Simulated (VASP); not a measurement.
# MgCd in VASP: further runs

The runs below take MgCd through single point, with PBEsol.

Everything below comes from runs of VASP 6.6.1. Logs are shortened: lines on timing, memory, paths and dates and some standing lists are left out, and cuts for length are marked.

### 1 The slab as given

The cell holds a slab with vacuum, 6 atoms: a = 5.164 Å, b = 5.164 Å, c = 20.855 Å, α = 90.00°, β = 90.00°, γ = 36.39°.

### 2 Single point, PBEsol

INCAR

```
PREC = Accurate
ENCUT = 520
EDIFF = 1E-6
ISMEAR = 1
SIGMA = 0.1
LREAL = F
LASPH = T
NELM = 100
ALGO = Fast
ISIF = 2
LWAVE = F
LCHARG = F
LDIPOL = T
IDIPOL = 3
DIPOL = 0.5 0.5 0.500
GGA = PS
NBANDS = 30
```

KPOINTS

```
Automatic mesh
0
Gamma
  6 6 1
```

POSCAR

```
MgCd
1.0
    5.1644170000      0.0000000000      0.0000000000
    4.1575029879      3.0637186320      0.0000000000
    0.0000000000      0.0000000000     20.8553529134
Mg Cd
3 3
Direct
    0.7229960670      0.7229960670      0.4013871459
    0.1689882009      0.1689882009      0.5328709514
    0.6149803349      0.6149803349      0.6643547568
    0.0000000000      0.0000000000      0.3356452432
    0.4459921339      0.4459921339      0.4671290486
    0.8919842679      0.8919842679      0.5986128541
```

Potentials or basis: VASP PAW PBE potentials, release 64 (Mg, Cd).

The run is started by

```console
cat potpaw_PBE.64/Mg/POTCAR potpaw_PBE.64/Cd/POTCAR > POTCAR
mpirun -np 1 vasp_std > vasp.out
```

OUTCAR:

```text
PREC = Accurate
   ENCUT = 520
   EDIFF = 1E-6
   ISMEAR = 1
   LREAL = F
   LASPH = T
   NELM = 100
   ISIF = 2
   GGA = PS

 ion  position               nearest neighbor table
   1  0.723  0.723  0.401-   5 3.04   5 3.04   4 3.04   4 3.04   4 3.04   5 3.04   2 3.22   2 3.22

   2  0.169  0.169  0.533-   6 3.04   6 3.04   6 3.04   5 3.04   5 3.04   5 3.04   3 3.22   3 3.22
                             1 3.22   1 3.22
   3  0.615  0.615  0.664-   6 3.04   6 3.04   6 3.04   2 3.22   2 3.22
   4  0.000  0.000  0.336-   1 3.04   1 3.04   1 3.04   5 3.22   5 3.22
   5  0.446  0.446  0.467-   1 3.04   1 3.04   1 3.04   2 3.04   2 3.04   2 3.04   4 3.22   4 3.22
                             6 3.22   6 3.22
   6  0.892  0.892  0.599-   2 3.04   3 3.04   2 3.04   3 3.04   2 3.04   3 3.04   5 3.22   5 3.22

  LATTYP: Found a base centered orthorhombic cell.
 ALAT       =     3.2249415008
 B/A-ratio  =     3.0426814952
 C/A-ratio  =     6.4668934019

  Lattice vectors:

 A1 = (  -4.1575029879,  -3.0637186320,   0.0000000000)
 A2 = (   5.1644170000,   0.0000000000,   0.0000000000)
 A3 = (   0.0000000000,   0.0000000000,  20.8553529134)

Analysis of symmetry for initial positions (statically):
=====================================================================
 Subroutine PRICEL returns:
 Original cell was already a primitive cell.

 Routine SETGRP: Setting up the symmetry group for a
 base centered orthorhombic supercell.

 Subroutine GETGRP returns: Found  2 space group operations
 (whereof  2 operations were pure point group operations)
 out of a pool of  8 trial point group operations.

The static configuration has the point symmetry C_1h.

Analysis of symmetry for dynamics (positions and initial velocities):
=====================================================================
 Subroutine PRICEL returns:
 Original cell was already a primitive cell.

 Routine SETGRP: Setting up the symmetry group for a
 base centered orthorhombic supercell.

 Subroutine GETGRP returns: Found  2 space group operations
 (whereof  2 operations were pure point group operations)
 out of a pool of  8 trial point group operations.

The dynamic configuration has the point symmetry C_1h.

 Subroutine INISYM returns: Found  2 space group operations
 (whereof  2 operations are pure point group operations),
 and found     1 'primitive' translations

----------------------------------------------------------------------------------------

                                     Primitive cell

  volume of cell :     329.9801

  direct lattice vectors                    reciprocal lattice vectors
     5.164417000  0.000000000  0.000000000     0.193632699 -0.262761898  0.000000000
     4.157502988  3.063718632  0.000000000     0.000000000  0.326400731  0.000000000
     0.000000000  0.000000000 20.855352913     0.000000000  0.000000000  0.047949320

  length of vectors
     5.164417000  5.164417000 20.855352913     0.326400731  0.326400731  0.047949320

  position of ions in fractional coordinates (direct lattice)
     0.722996067  0.722996067  0.401387146
     0.168988201  0.168988201  0.532870951
     0.614980335  0.614980335  0.664354757
     0.000000000  0.000000000  0.335645243
     0.445992134  0.445992134  0.467129049
     0.891984268  0.891984268  0.598612854

  ion indices of the primitive-cell ions
   primitive index   ion index
                 1           1
                 2           2
                 3           3
                 4           4
                 5           5
                 6           6

----------------------------------------------------------------------------------------

 KPOINTS: Automatic mesh

Automatic generation of k-mesh.
 Grid dimensions read from file:
 generate k-points for:    6    6    1

 Generating k-lattice:

  Cartesian coordinates                     Fractional coordinates (reciprocal lattice)
     0.032272116 -0.043793650  0.000000000     0.166666667 -0.000000000  0.000000000
     0.000000000  0.054400122  0.000000000     0.000000000  0.166666667  0.000000000
     0.000000000  0.000000000  0.047949320     0.000000000  0.000000000  1.000000000

  Length of vectors
     0.054400122  0.054400122  0.047949320

  Shift w.r.t. Gamma in fractional coordinates (k-lattice)
     0.000000000  0.000000000  0.000000000

 Subroutine IBZKPT returns following result:
 ===========================================

 Found     13 irreducible k-points:

 Following reciprocal coordinates:
            Coordinates               Weight
  0.000000  0.000000  0.000000      1.000000
  0.166667  0.000000  0.000000      4.000000
  0.333333  0.000000  0.000000      4.000000
  0.500000  0.000000  0.000000      2.000000
  0.166667  0.166667  0.000000      2.000000
  0.333333  0.166667  0.000000      4.000000
  0.500000  0.166667  0.000000      4.000000
 -0.333333  0.166667  0.000000      4.000000
 -0.166667  0.166667  0.000000      2.000000
  0.333333  0.333333  0.000000      2.000000
  0.500000  0.333333  0.000000      4.000000
 -0.333333  0.333333  0.000000      2.000000
  0.500000  0.500000  0.000000      1.000000
   k-points           NKPTS =     13   k-points in BZ     NKDIM =     13   number of bands    NBANDS=     30
   number of dos      NEDOS =    301   number of ions     NIONS =      6
   total plane-waves  NPLWV = 256000
   dimension x,y,z NGX =    40 NGY =   40 NGZ =  160
   dimension x,y,z NGXF=    80 NGYF=   80 NGZF=  320
   ions per type =               3   3
   NGX,Y,Z   is equivalent  to a cutoff of  12.88, 12.88, 12.75 a.u.
   NGXF,Y,Z  is equivalent  to a cutoff of  25.75, 25.75, 25.51 a.u.
 SYSTEM =  unknown system
   PREC   = accura    normal or accurate (medium, high low for compatibility)
   ISTART =      0    job   : 0-new  1-cont  2-samecut
   ICHARG =      2    charge: 1-file 2-atom 10-const
   ISPIN  =      1    spin polarized calculation?
   LNONCOLLINEAR =      F non collinear calculations
   LSORBIT =      F    spin-orbit coupling
   LASPH  =      T    aspherical Exc in radial PAW
   ENCUT  =  520.0 eV  38.22 Ry    6.18 a.u.   9.60  9.60 38.78*2*pi/ulx,y,z
   NELM   =    100;   NELMIN=  2; NELMDL= -5     # of ELM steps
   EDIFF  = 0.1E-05   stopping-criterion for ELM
   LREAL  =      F    real-space projection
   EDIFFG = 0.1E-04   stopping-criterion for IOM
   NSW    =      0    number of steps for IOM
   IBRION =     -1    ionic relax: 0-MD 1-quasi-New 2-CG
   NFREE  =      0    steps in history (QN), initial steepest desc. (CG)
   ISIF   =      2    stress and relaxation
   ISYM   =      2    0-nonsym 1-usesym 2-fastsym
   POTIM  = 0.5000    time-step for ionic-motion
   TEBEG  =    0.0;   TEEND  =   0.0 temperature during run
   PSTRESS=    0.0 pullay stress
   NELECT =      42.0000    total number of electrons
   NUPDOWN=      -1.0000    fix difference up-down
   EMIN   =  10.00;   EMAX   =-10.00  energy-range for DOS
   EFERMI =   0.00;   METHOD = LEGACY
   ISMEAR =     1;   SIGMA  =   0.10  broadening in eV -4-tet -1-fermi 0-gaus
   EFERMI_NEDOS =   21; number of points for ismear=-14 and -15
   IALGO  =     68    algorithm
   IMIX   =      4    mixing-type and parameters
     AMIX     =   0.40;   BMIX     =  1.00
     AMIX_MAG =   1.60;   BMIX_MAG =  1.00
  volume/ion in A,a.u.               =      55.00       371.14
  Fermi-wavevector in a.u.,A,eV,Ry     =   0.823497  1.556184  9.226754  0.678147
  Thomas-Fermi vector in A             =   1.935018
   LORBIT       =      0    0 simple, 1 ext, 2 COOP (PROOUT), +10 PAW based schemes
   GGA     = PS    functional components
   LHFCALC =     F    Hartree Fock is set to
   AEXX    =    0.0000 exact exchange contribution
   IVDW    =     0    specifies the selected vdW correction
   LEPSILON=     F    determine dielectric tensor
   LRPA    =     F    only Hartree local field effects (RPA)
 non-spin polarized calculation
 RMM-DIIS sequential band-by-band and
 Methfessel and Paxton  Order N= 1 SIGMA  =   0.10
  energy-cutoff  :      520.00
  volume of cell :      329.98
 maximum number of plane-waves:      8934
 NGX is ok and might be reduce to    40
   NGX = 19   NGY = 19   NGZ = 77

 number of electron      41.9999996 magnetization

 dipolmoment           0.000000      0.000000     -0.049915 electrons x Angstroem

 Free energy of the ion-electron system (eV)
  ---------------------------------------------------
  ext. energy  EPLUGINS =         0.00000000
  ---------------------------------------------------
  free energy    TOTEN  =        -7.52150767 eV

  energy without entropy =       -7.51424037  energy(sigma->0) =       -7.51908523

 E-fermi :  -1.1444     XC(G=0):  -4.8300

 val. band max:       -1.1546775647   @ k =  -0.3333   0.3333   0.0000
 cond. band min:      -1.1381244045   @ k =   0.5000   0.0000   0.0000
 fundamental gap:      0.0165531601
 Fermi energy:        -1.1443752105

 k-point     1 :       0.0000    0.0000    0.0000
  band No.  band energies     occupation
      1     -10.3359      2.00000
      2     -10.2084      2.00000
      3     -10.1043      2.00000
      4     -10.0991      2.00000
      5      -9.9543      2.00000
      6      -9.8793      2.00000
[... 22 lines left out ...]
     29       3.3701      0.00000
     30       3.7830      0.00000

 k-point     2 :       0.1667    0.0000    0.0000
  band No.  band energies     occupation
      1     -10.1769      2.00000
      2     -10.1308      2.00000
      3     -10.0687      2.00000
      4     -10.0350      2.00000
      5      -9.9725      2.00000
      6      -9.9058      2.00000
[... 22 lines left out ...]
     29       3.3170      0.00000
     30       3.4639      0.00000

 k-point     3 :       0.3333    0.0000    0.0000
  band No.  band energies     occupation
      1     -10.2076      2.00000
      2     -10.1698      2.00000
      3     -10.0947      2.00000
      4     -10.0597      2.00000
      5      -9.9303      2.00000
      6      -9.8803      2.00000
[... 319 lines left out ...]
     29       3.6797      0.00000
     30       4.3294      0.00000

 k-point    13 :       0.5000    0.5000    0.0000
  band No.  band energies     occupation
      1     -10.3421      2.00000
      2     -10.1890      2.00000
      3     -10.1415      2.00000
      4     -10.0885      2.00000
      5      -9.9506      2.00000
      6      -9.8793      2.00000
[... 22 lines left out ...]
     29       4.0469      0.00000
     30       5.4120      0.00000

------------------------ aborting loop because EDIFF is reached ----------------------------------------

 vacuum level on the upper side and lower side of the slab       (xc-potential included)        -0.408         0.122

  FORCE on cell =-STRESS in cart. coord.  units (eV):
  Direction    XX          YY          ZZ          XY          YZ          ZX
  --------------------------------------------------------------------------------------
  -------------------------------------------------------------------------------------
  Total       -2.1098300     -1.9609488     -1.0424046     -0.0548563     -0.1950415     -0.5934492
  in kB      -10.2440178     -9.5211436     -5.0612662     -0.2663477     -0.9469998     -2.8814192
  external PRESSURE =      -8.2754759 kB  Pullay stress =       0.0000000 kB

 VOLUME and BASIS-vectors are now :
 -----------------------------------------------------------------------------
  energy-cutoff  :      520.00
  volume of cell :      329.98
      direct lattice vectors                 reciprocal lattice vectors
     5.164417000  0.000000000  0.000000000     0.193632699 -0.262761898  0.000000000
     4.157502988  3.063718632  0.000000000     0.000000000  0.326400731  0.000000000
     0.000000000  0.000000000 20.855352913     0.000000000  0.000000000  0.047949320

 POSITION                                       TOTAL-FORCE (eV/Angst)
 -----------------------------------------------------------------------------------
      6.73971      2.21506      8.37107         0.073100      0.024025     -0.051029
      1.57529      0.51773     11.11321         0.057936      0.019041     -0.008610
      5.73280      1.88413     13.85535        -0.070262     -0.023092     -0.228498
      0.00000      0.00000      7.00000         0.055205      0.018143      0.117789
      4.15750      1.36639      9.74214        -0.067910     -0.022319      0.109583
      8.31501      2.73279     12.48428        -0.048069     -0.015798      0.060765
 -----------------------------------------------------------------------------------
    total drift:                                0.000400      0.000131     -0.000042

  FREE ENERGIE OF THE ION-ELECTRON SYSTEM (eV)
  ---------------------------------------------------
  free  energy   TOTEN  =        -7.5215076650 eV

  energy  without entropy=       -7.5142403678  energy(sigma->0) =       -7.51908523

 vacuum level on the upper side and lower side of the slab         2.284         2.873
```

It took 5.7 min on 1 thread of Intel Xeon Platinum 8488C (Sapphire Rapids), shared host; peak memory 0.6 GiB.

What came out:

```
Free energy            : -7.5215 eV
Largest force          : 0.240 eV/Å
Band gap on the k mesh : none (metal or under the smearing width)
```

Forces in eV/Å, atoms in the order of the input:
```
Mg   0.073  0.024 -0.051
Mg   0.058  0.019 -0.009
Mg  -0.070 -0.023 -0.228
Cd   0.055  0.018  0.118
Cd  -0.068 -0.022  0.110
Cd  -0.048 -0.016  0.061
```

Caveat: the PAW data sets were made with another functional, which shifts forces and pressure a little.

(Continued in part 2 of 2.)
